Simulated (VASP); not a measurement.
**A single sheet of MgBr2: what the settings do to the level below the vacuum**

Wanted: the error that each setting leaves in the work function or ionisation potential of a single sheet of MgBr2.

Method: PBEsol; plane waves and PAW (Br, Mg), in the first sound run; inputs show where later runs differ, in VASP 6.6.1.

## 1. Set-up

The cell holds 3 atoms: 2 Br and 1 Mg. Its edges and angles: a = 3.810 Å, b = 3.810 Å, c = 18.130 Å, α = 90.0°, β = 90.0°, γ = 120.0°. It derives from MgBr2. 1 sheet cut from a layered arrangement of the crystal. Vacuum lies along c.

As a file:

```cif
data_structure
_symmetry_space_group_name_H-M 'P 1'
_symmetry_Int_Tables_number 1
_cell_length_a 3.8100
_cell_length_b 3.8100
_cell_length_c 18.1300
_cell_angle_alpha 90.000
_cell_angle_beta 90.000
_cell_angle_gamma 120.000
_cell_volume 227.92
loop_
_atom_site_label
_atom_site_type_symbol
_atom_site_fract_x
_atom_site_fract_y
_atom_site_fract_z
_atom_site_occupancy
Br1 Br 0.33333 0.66667 0.58632 1
Br2 Br 0.66667 0.33333 0.41368 1
Mg3 Mg 0.00000 0.00000 0.50000 1
```

## 2. The base run

The base run sets the number that all others are held against.

INCAR reads:

```
SYSTEM = MgBr2
PREC = Normal
ENCUT = 350
EDIFF = 1E-06
NELM = 120
ISMEAR = 0
SIGMA = 0.05
LREAL = .FALSE.
ALGO = Normal
GGA = PS
NBANDS = 14
LORBIT = 11
LWAVE = .FALSE.
LCHARG = .FALSE.
KPAR = 4
IDIPOL = 3
LDIPOL = .TRUE.
DIPOL = 0.5 0.5 0.5
LVHAR = .TRUE.
LVACPOTAV = .TRUE.
NEDOS = 1500
```

POSCAR reads:

```
MgBr2
1.0
    3.8100000000      0.0000000000      0.0000000000
   -1.9050000000      3.2995567880      0.0000000000
    0.0000000000      0.0000000000     18.1300000000
Br Mg
2 1
Direct
    0.3333333330      0.6666666670      0.5863210150
    0.6666666670      0.3333333330      0.4136789850
    0.0000000000      0.0000000000      0.5000000000
```

KPOINTS reads:

```
Automatic mesh
0
Gamma
9 9 1
0 0 0
```

Potentials, in the order of the species: Br and Mg (PBE family, release 64).

Launch:

```sh
$ mpirun -np 4 vasp_std
```

Output:

```text
[banner, memory and clock lines left out]
running    4 mpi-ranks, on    1 nodes
 distrk:  each k-point on    1 cores,    4 groups
 distr:  one band on    1 cores,    1 groups

 POSCAR found type information on POSCAR BrMg
 POSCAR found :  2 types and       3 ions
|                                                                             |
|               ----> ADVICE to this user running VASP <----                  |
|                                                                             |
|     You enforced a specific xc type in the INCAR file but a different       |
|     [... a line on the potential file left out ...]
|     I HOPE YOU KNOW WHAT YOU ARE DOING!                                     |
|                                                                             |

 LDA part: xc-table for (Slater+PW92), standard interpolation
 POSCAR, INCAR and KPOINTS ok, starting setup
 FFT: planning ... GRIDC
 FFT: planning ... GRID_SOFT
 FFT: planning ... GRID
 WAVECAR not read
 entering main loop
       N       E                     dE             d eps       ncg     rms          rms(c)
DAV:   1     0.106340115804E+03    0.10634E+03   -0.42132E+03   336   0.597E+02
DAV:   2     0.395881959366E+01   -0.10238E+03   -0.94441E+02   564   0.135E+02
DAV:   3    -0.985505622447E+01   -0.13814E+02   -0.13729E+02   426   0.602E+01
DAV:   4    -0.101432290075E+02   -0.28817E+00   -0.28782E+00   444   0.105E+01
DAV:   5    -0.101473875688E+02   -0.41586E-02   -0.41580E-02   450   0.122E+00    0.394E+00
DAV:   6    -0.995176992611E+01    0.19562E+00   -0.23781E-01   450   0.250E+00    0.241E+00
DAV:   7    -0.991918923803E+01    0.32581E-01   -0.15678E-01   474   0.201E+00    0.672E-01
DAV:   8    -0.991621212392E+01    0.29771E-02   -0.13234E-02   396   0.641E-01    0.505E-02
DAV:   9    -0.991618575634E+01    0.26368E-04   -0.56368E-04   420   0.163E-01    0.509E-02
DAV:  10    -0.991619100852E+01   -0.52522E-05   -0.26510E-05   480   0.305E-02    0.349E-02
DAV:  11    -0.991621459976E+01   -0.23591E-04   -0.84647E-06   414   0.186E-02    0.171E-02
DAV:  12    -0.991623094832E+01   -0.16349E-04   -0.44657E-06   432   0.136E-02    0.284E-03
DAV:  13    -0.991626980584E+01   -0.38858E-04   -0.66369E-06   414   0.105E-02    0.515E-03
DAV:  14    -0.991628794051E+01   -0.18135E-04   -0.27162E-06   438   0.725E-03    0.331E-03
DAV:  15    -0.991629802135E+01   -0.10081E-04   -0.44381E-07   344   0.349E-03    0.732E-04
DAV:  16    -0.991630114034E+01   -0.31190E-05   -0.71769E-08   366   0.143E-03    0.688E-04
DAV:  17    -0.991630919379E+01   -0.80535E-05   -0.16556E-07   318   0.166E-03    0.726E-04
DAV:  18    -0.991631010674E+01   -0.91295E-06   -0.26106E-08   354   0.694E-04
|                                                                             |
|           W    W    AA    RRRRR   N    N  II  N    N   GGGG   !!!           |
|           W    W   A  A   R    R  NN   N  II  NN   N  G    G  !!!           |
|           W    W  A    A  R    R  N N  N  II  N N  N  G       !!!           |
|           W WW W  AAAAAA  RRRRR   N  N N  II  N  N N  G  GGG   !            |
|           WW  WW  A    A  R   R   N   NN  II  N   NN  G    G                |
|           W    W  A    A  R    R  N    N  II  N    N   GGGG   !!!           |
|                                                                             |
|     Did not find any points to average over, which means that no vacuum     |
|     field-free region was found. Please increase the size of  your cell     |
|     in the dimension of the dipole correction to obtain accurate            |
|     workfunction values.                                                    |
|                                                                             |

   1 F= -.99163101E+01 E0= -.99163101E+01  d E =-.168249E-11
```

It took 12 s on 4 MPI ranks of AMD EPYC 7R43, shared host; peak memory 0.57 GiB; 44 s of CPU time.

Lines that name or quote the potential files are left out of all logs, and their timing lines are given in words.

Parts of OUTCAR (step 2):

```text
ion  position               nearest neighbor table
   1  0.333  0.667  0.586-   3 2.70   3 2.70   3 2.70
   2  0.667  0.333  0.414-   3 2.70   3 2.70   3 2.70
   3  0.000  0.000  0.500-   1 2.70   2 2.70   1 2.70   2 2.70   2 2.70   1 2.70

  LATTYP: Found a hexagonal cell.
 ALAT       =     3.8100000000
 C/A-ratio  =     4.7585301837

 Subroutine GETGRP returns: Found 12 space group operations
 (whereof 12 operations were pure point group operations)

The static configuration has the point symmetry D_3d.

 Found     12 irreducible k-points:

   k-points           NKPTS =     12   k-points in BZ     NKDIM =     12   number of bands    NBANDS=     14

   dimension x,y,z NGX =    18 NGY =   18 NGZ =   84
   dimension x,y,z NGXF=    36 NGYF=   36 NGZF=  168

   ENCUT  =  350.0 eV  25.72 Ry    5.07 a.u.   5.81  5.81 27.66*2*pi/ulx,y,z

   NELECT =      16.0000    total number of electrons

 k-points in reciprocal lattice and weights: Automatic mesh
   0.00000000  0.00000000  0.00000000       0.012
   0.11111111  0.00000000  0.00000000       0.074
   0.22222222  0.00000000  0.00000000       0.074
   0.33333333  0.00000000  0.00000000       0.074
   0.44444444  0.00000000  0.00000000       0.074
   0.11111111  0.11111111  0.00000000       0.074
   0.22222222  0.11111111  0.00000000       0.148
   0.33333333  0.11111111  0.00000000       0.148
   0.44444444  0.11111111  0.00000000       0.074
   0.22222222  0.22222222  0.00000000       0.074
   0.33333333  0.22222222  0.00000000       0.148
   0.33333333  0.33333333  0.00000000       0.025

 dipolmoment           0.000000      0.000000     -0.000000 electrons x Angstroem

 average (electrostatic) potential at core
       1 -68.5148       2 -68.5148       3 -44.5358

 E-fermi :  -4.4802

 k-point     1 :       0.0000    0.0000    0.0000
  band No.  band energies     occupation
    ...
      4      -5.3946      2.00000
      5      -4.9784      2.00000
      6      -4.9784      2.00000
      7      -4.7029      2.00000
      8      -4.7029      2.00000
      9      -0.0707      0.00000
     10       1.1893      0.00000
     11       2.3816      0.00000
     12       2.4449      0.00000
     13       3.4280      0.00000
    ...

 k-point     2 :       0.1111    0.0000    0.0000
  band No.  band energies     occupation
    ...
      4      -5.5785      2.00000
      5      -5.2264      2.00000
      6      -5.0952      2.00000
      7      -5.0896      2.00000
      8      -4.7490      2.00000
      9       0.3818      0.00000
     10       1.6859      0.00000
     11       2.5139      0.00000
     12       2.5632      0.00000
     13       3.3770      0.00000
    ...

 k-point     3 :       0.2222    0.0000    0.0000
  band No.  band energies     occupation
    ...
      4      -6.4068      2.00000
      5      -5.8147      2.00000
      6      -5.3468      2.00000
      7      -5.2589      2.00000
      8      -4.8863      2.00000
      9       1.1009      0.00000
     10       2.0116      0.00000
     11       2.7503      0.00000
     12       2.9896      0.00000
     13       3.4980      0.00000
    ...

  Total       -0.4345550     -0.4345550     -1.0889455      0.0000000     -0.0000000      0.0000000
  in kB       -3.0547587     -3.0547587     -7.6548794      0.0000000     -0.0000000      0.0000000
  external PRESSURE =      -4.5881323 kB  Pullay stress =       0.0000000 kB

  energy-cutoff  :      350.00
  volume of cell :      227.92
      direct lattice vectors                 reciprocal lattice vectors
     3.810000000  0.000000000  0.000000000     0.262467192  0.151535504  0.000000000
    -1.905000000  3.299556788  0.000000000     0.000000000  0.303071007  0.000000000
     0.000000000  0.000000000 18.130000000     0.000000000  0.000000000  0.055157198

 POSITION                                       TOTAL-FORCE (eV/Angst)
 -----------------------------------------------------------------------------------
     -0.00000      2.19970     10.63000         0.000000      0.000000     -0.342034
      1.90500      1.09985      7.50000        -0.000000     -0.000000      0.342034
      0.00000      0.00000      9.06500         0.000000      0.000000      0.000000
 -----------------------------------------------------------------------------------
    total drift:                               -0.000000      0.000000     -0.000000

  FREE ENERGIE OF THE ION-ELECTRON SYSTEM (eV)
  ---------------------------------------------------
  free  energy   TOTEN  =        -9.9163101067 eV

  energy  without entropy=       -9.9163101067  energy(sigma->0) =       -9.91631011

 vacuum level on the upper side and lower side of the slab         2.581         2.581

 total charge
# of ion       s       p       d       tot
------------------------------------------
    1        1.602   3.262   0.011   4.874
    2        1.602   3.262   0.011   4.874
    3        0.132   0.116   0.034   0.281
--------------------------------------------------
tot          3.335   6.639   0.055  10.030

[... 3 further parts left out ...]
```

The gap is read on the k-mesh alone, so it is an upper bound where the band edges lie off the mesh. The PAW data sets were made with PBE, which is usual practice but a small mismatch for other functionals.

This step gave:

| Property | Result |
| --- | --- |
| electronic cycles | 18 |
| electrons | 16 |
| free energy (TOTEN) | -9.916 eV |
| Fermi energy | -4.480 eV |
| labelled metallic, from the levels on this mesh | no |
| dipole moment | 0, 0, 0 e·Å |
| vacuum levels | 2.581, 2.581 eV |
| ionisation potentials of the upper and lower face | 7.284, 7.284 eV |
| electron affinities of the upper and lower face | 2.652, 2.652 eV |
| highest filled level below the vacuum | 7.284 eV |
| gap on the k-mesh | 4.632 eV |
| least direct gap on the k-mesh | 4.632 eV |

Zero at the Fermi level. The planar average of the electrostatic potential by height:

| height (Å) | planar average of the electrostatic potential (eV) |
| --- | --- |
| 0 | 7.06 |
| 1 | 7.06 |
| 2 | 7.06 |
| 3 | 7.06 |
| 4 | 7.06 |
| 5 | 7.05 |
| 6 | 6.70 |
| 7 | -1.50 |
| 8 | -3.61 |
| 9 | -1.76 |
| 10 | -2.18 |
| 11 | -3.28 |
| 12 | 6.51 |
| 13 | 7.04 |
| 14 | 7.06 |
| 15 | 7.06 |
| 16 | 7.06 |
| 17 | 7.06 |
| 18 | 7.06 |

Density of states in the PAW spheres, an atom over height of the layer and energy from the Fermi level.

Ten even steps from '_' (0.00 states/eV) to '@' (2.47 states/eV), each cell a mean:
```
______
______
::__::
@@__@@
++__++
==__==
::__::
..__..
::__::
--__--
..__..
______
______
______
______
______
______
______
______
______
______
______
```
Columns: height of the layer (Å) from 7.5 to 10.6; rows upwards: energy from the Fermi level (eV) from -7.9 to 0.5.

Force by atom:

| atom | x (eV/Å) | y (eV/Å) | z (eV/Å) | size |
| --- | --- | --- | --- | --- |
| Br1 | 0.000 | 0.000 | -0.342 | 0.342 |
| Br2 | 0.000 | 0.000 | 0.342 | 0.342 |
| Mg3 | 0.000 | 0.000 | 0.000 | 0.000 |

The highest filled level lies 7.28 eV below the vacuum at the upper face.

Only the dipole across the slab is computed (IDIPOL = 3); zeros along the plane are no results.

The map of layer states is cut here 0.5 eV above the Fermi level, so it leaves out the states above that.

## 3. Another mesh, mesh points along a 3, k-mesh 3×3×1

The mesh decides how well the Fermi level or the band edge is found.

Changes to INCAR since step 2:

```diff
@@ -14,3 +14,3 @@
 LCHARG = .FALSE.
-KPAR = 4
+NCORE = 4
 IDIPOL = 3
@@ -20,2 +20 @@
 LVACPOTAV = .TRUE.
-NEDOS = 1500
```

POSCAR is that of step 2.

KPOINTS reads:

```
Automatic mesh
0
Gamma
3 3 1
0 0 0
```

Launch:

```sh
$ mpirun -np 4 vasp_std
```

Output:

```text
[banner, memory and clock lines left out]
running    4 mpi-ranks, on    1 nodes
 distrk:  each k-point on    4 cores,    1 groups
 distr:  one band on    4 cores,    1 groups

 POSCAR found type information on POSCAR BrMg
 POSCAR found :  2 types and       3 ions
 [... a notice as in an earlier step ...]

 LDA part: xc-table for (Slater+PW92), standard interpolation
 POSCAR, INCAR and KPOINTS ok, starting setup
 FFT: planning ... GRIDC
 FFT: planning ... GRID_SOFT
 FFT: planning ... GRID
 WAVECAR not read
 entering main loop
       N       E                     dE             d eps       ncg     rms          rms(c)
DAV:   1     0.116926306023E+03    0.11693E+03   -0.42532E+03    84   0.612E+02
DAV:   2     0.646779848675E+01   -0.11046E+03   -0.10266E+03   140   0.126E+02
DAV:   3    -0.967868738160E+01   -0.16146E+02   -0.16017E+02   114   0.654E+01
DAV:   4    -0.100565184043E+02   -0.37783E+00   -0.37768E+00   108   0.121E+01
DAV:   5    -0.100618541149E+02   -0.53357E-02   -0.53354E-02   108   0.141E+00    0.382E+00
DAV:   6    -0.985015882365E+01    0.21170E+00   -0.26939E-01   102   0.260E+00    0.235E+00
DAV:   7    -0.981504514323E+01    0.35114E-01   -0.17869E-01   114   0.210E+00    0.703E-01
DAV:   8    -0.981227300724E+01    0.27721E-02   -0.15339E-02   108   0.684E-01    0.530E-02
DAV:   9    -0.981221313570E+01    0.59872E-04   -0.73572E-04   108   0.179E-01    0.539E-02
DAV:  10    -0.981221971462E+01   -0.65789E-05   -0.29047E-05   120   0.321E-02    0.333E-02
DAV:  11    -0.981224594898E+01   -0.26234E-04   -0.13881E-05   108   0.239E-02    0.129E-02
DAV:  12    -0.981226052287E+01   -0.14574E-04   -0.49044E-06   108   0.141E-02    0.621E-03
DAV:  13    -0.981229749730E+01   -0.36974E-04   -0.56528E-06   108   0.931E-03    0.406E-03
DAV:  14    -0.981231883748E+01   -0.21340E-04   -0.34927E-06   102   0.905E-03    0.298E-03
DAV:  15    -0.981233017912E+01   -0.11342E-04   -0.11974E-06    94   0.523E-03    0.159E-03
DAV:  16    -0.981233135778E+01   -0.11787E-05   -0.51780E-08    84   0.132E-03    0.786E-04
DAV:  17    -0.981234034858E+01   -0.89908E-05   -0.18039E-07    84   0.193E-03    0.310E-04
DAV:  18    -0.981234228807E+01   -0.19395E-05   -0.47358E-08    84   0.813E-04    0.391E-04
DAV:  19    -0.981234334334E+01   -0.10553E-05   -0.25837E-08    84   0.737E-04    0.295E-04
DAV:  20    -0.981234351111E+01   -0.16777E-06   -0.52665E-09    84   0.353E-04
 [... a notice as in an earlier step ...]

   1 F= -.98123435E+01 E0= -.98123435E+01  d E =-.167965E-14
```

The job ended after 5 s (4 MPI ranks; peak memory 0.34 GiB).

OUTCAR, selected parts (step 3):

```text
The static configuration has the point symmetry D_3d.

 Found      3 irreducible k-points:

   k-points           NKPTS =      3   k-points in BZ     NKDIM =      3   number of bands    NBANDS=     14

   NELECT =      16.0000    total number of electrons

 E-fermi :  -4.4003

 k-point     1 :       0.0000    0.0000    0.0000
  band No.  band energies     occupation
    ...
      4      -5.3655      2.00000
      5      -4.9457      2.00000
      6      -4.9457      2.00000
      7      -4.6694      2.00000
      8      -4.6694      2.00000
      9      -0.0536      0.00000
     10       1.2072      0.00000
     11       2.3868      0.00000
     12       2.4428      0.00000
     13       3.4526      0.00000
    ...

 k-point     2 :       0.3333    0.0000    0.0000
  band No.  band energies     occupation
    ...
      4      -7.1142      2.00000
      5      -6.1448      2.00000
      6      -5.5601      2.00000
      7      -5.2718      2.00000
      8      -5.0167      2.00000
      9       1.0170      0.00000
     10       1.8707      0.00000
     11       2.6779      0.00000
     12       3.5450      0.00000
     13       3.8637      0.00000
    ...

  Total        0.0280057      0.0280057     -1.1570896     -0.0000000      0.0000000      0.0000000
  in kB        0.1968696      0.1968696     -8.1339068     -0.0000000      0.0000000      0.0000000
  external PRESSURE =      -2.5800559 kB  Pullay stress =       0.0000000 kB

 POSITION                                       TOTAL-FORCE (eV/Angst)
 -----------------------------------------------------------------------------------
     -0.00000      2.19970     10.63000        -0.000000      0.000000     -0.363626
      1.90500      1.09985      7.50000         0.000000     -0.000000      0.363626
      0.00000      0.00000      9.06500         0.000000      0.000000     -0.000000
 -----------------------------------------------------------------------------------
    total drift:                               -0.000000      0.000000     -0.000000

  FREE ENERGIE OF THE ION-ELECTRON SYSTEM (eV)
  ---------------------------------------------------
  free  energy   TOTEN  =        -9.8123435111 eV

  energy  without entropy=       -9.8123435111  energy(sigma->0) =       -9.81234351

 vacuum level on the upper side and lower side of the slab         2.579         2.579

 total charge
# of ion       s       p       d       tot
------------------------------------------
    1        1.600   3.273   0.010   4.882
    2        1.600   3.273   0.010   4.882
    3        0.130   0.116   0.034   0.280
--------------------------------------------------
tot          3.329   6.661   0.054  10.044

[... 7 parts as in an earlier step ...]

[... 3 further parts left out ...]
```

A gap read on the k-mesh alone can miss the band edges.

This step gave:

| Item | Value |
| --- | --- |
| electronic cycles | 20 |
| free energy (TOTEN) | -9.812 eV |
| Fermi energy | -4.400 eV |
| vacuum levels | 2.579, 2.579 eV |
| ionisation potentials of the upper and lower face | 7.248, 7.248 eV |
| electron affinities of the upper and lower face | 2.633, 2.633 eV |
| highest filled level below the vacuum | 7.248 eV |
| gap on the k-mesh | 4.616 eV |
| least direct gap on the k-mesh | 4.616 eV |

Force by atom:

| atom | x (eV/Å) | y (eV/Å) | z (eV/Å) | size |
| --- | --- | --- | --- | --- |
| Br1 | 0.000 | 0.000 | -0.364 | 0.364 |
| Br2 | 0.000 | 0.000 | 0.364 | 0.364 |
| Mg3 | 0.000 | 0.000 | 0.000 | 0.000 |

Against the base run its depth below the vacuum changes by -0.04 eV and the energy by +34.7 meV an atom.

[end of part 1 of 4]

[Lines on the potential files, build, host, timing and source positions are cut from VASP's logs without a mark.]

[Logs are printed without paths, hosts, clocks, repeated set-up lines and the standing remarks that a program may print on its own settings, such as how far it seeks lower states.]

[Hosts, paths, dates, database ids (printed as entryN), source tags and the programs' standing remarks are cut or masked in the printed files.]

[In band tables of VASP the shares of atoms and orbitals are scaled to a sum of 1 inside the atoms' spheres.]

[Runs that stopped without an error message from VASP are left out.]
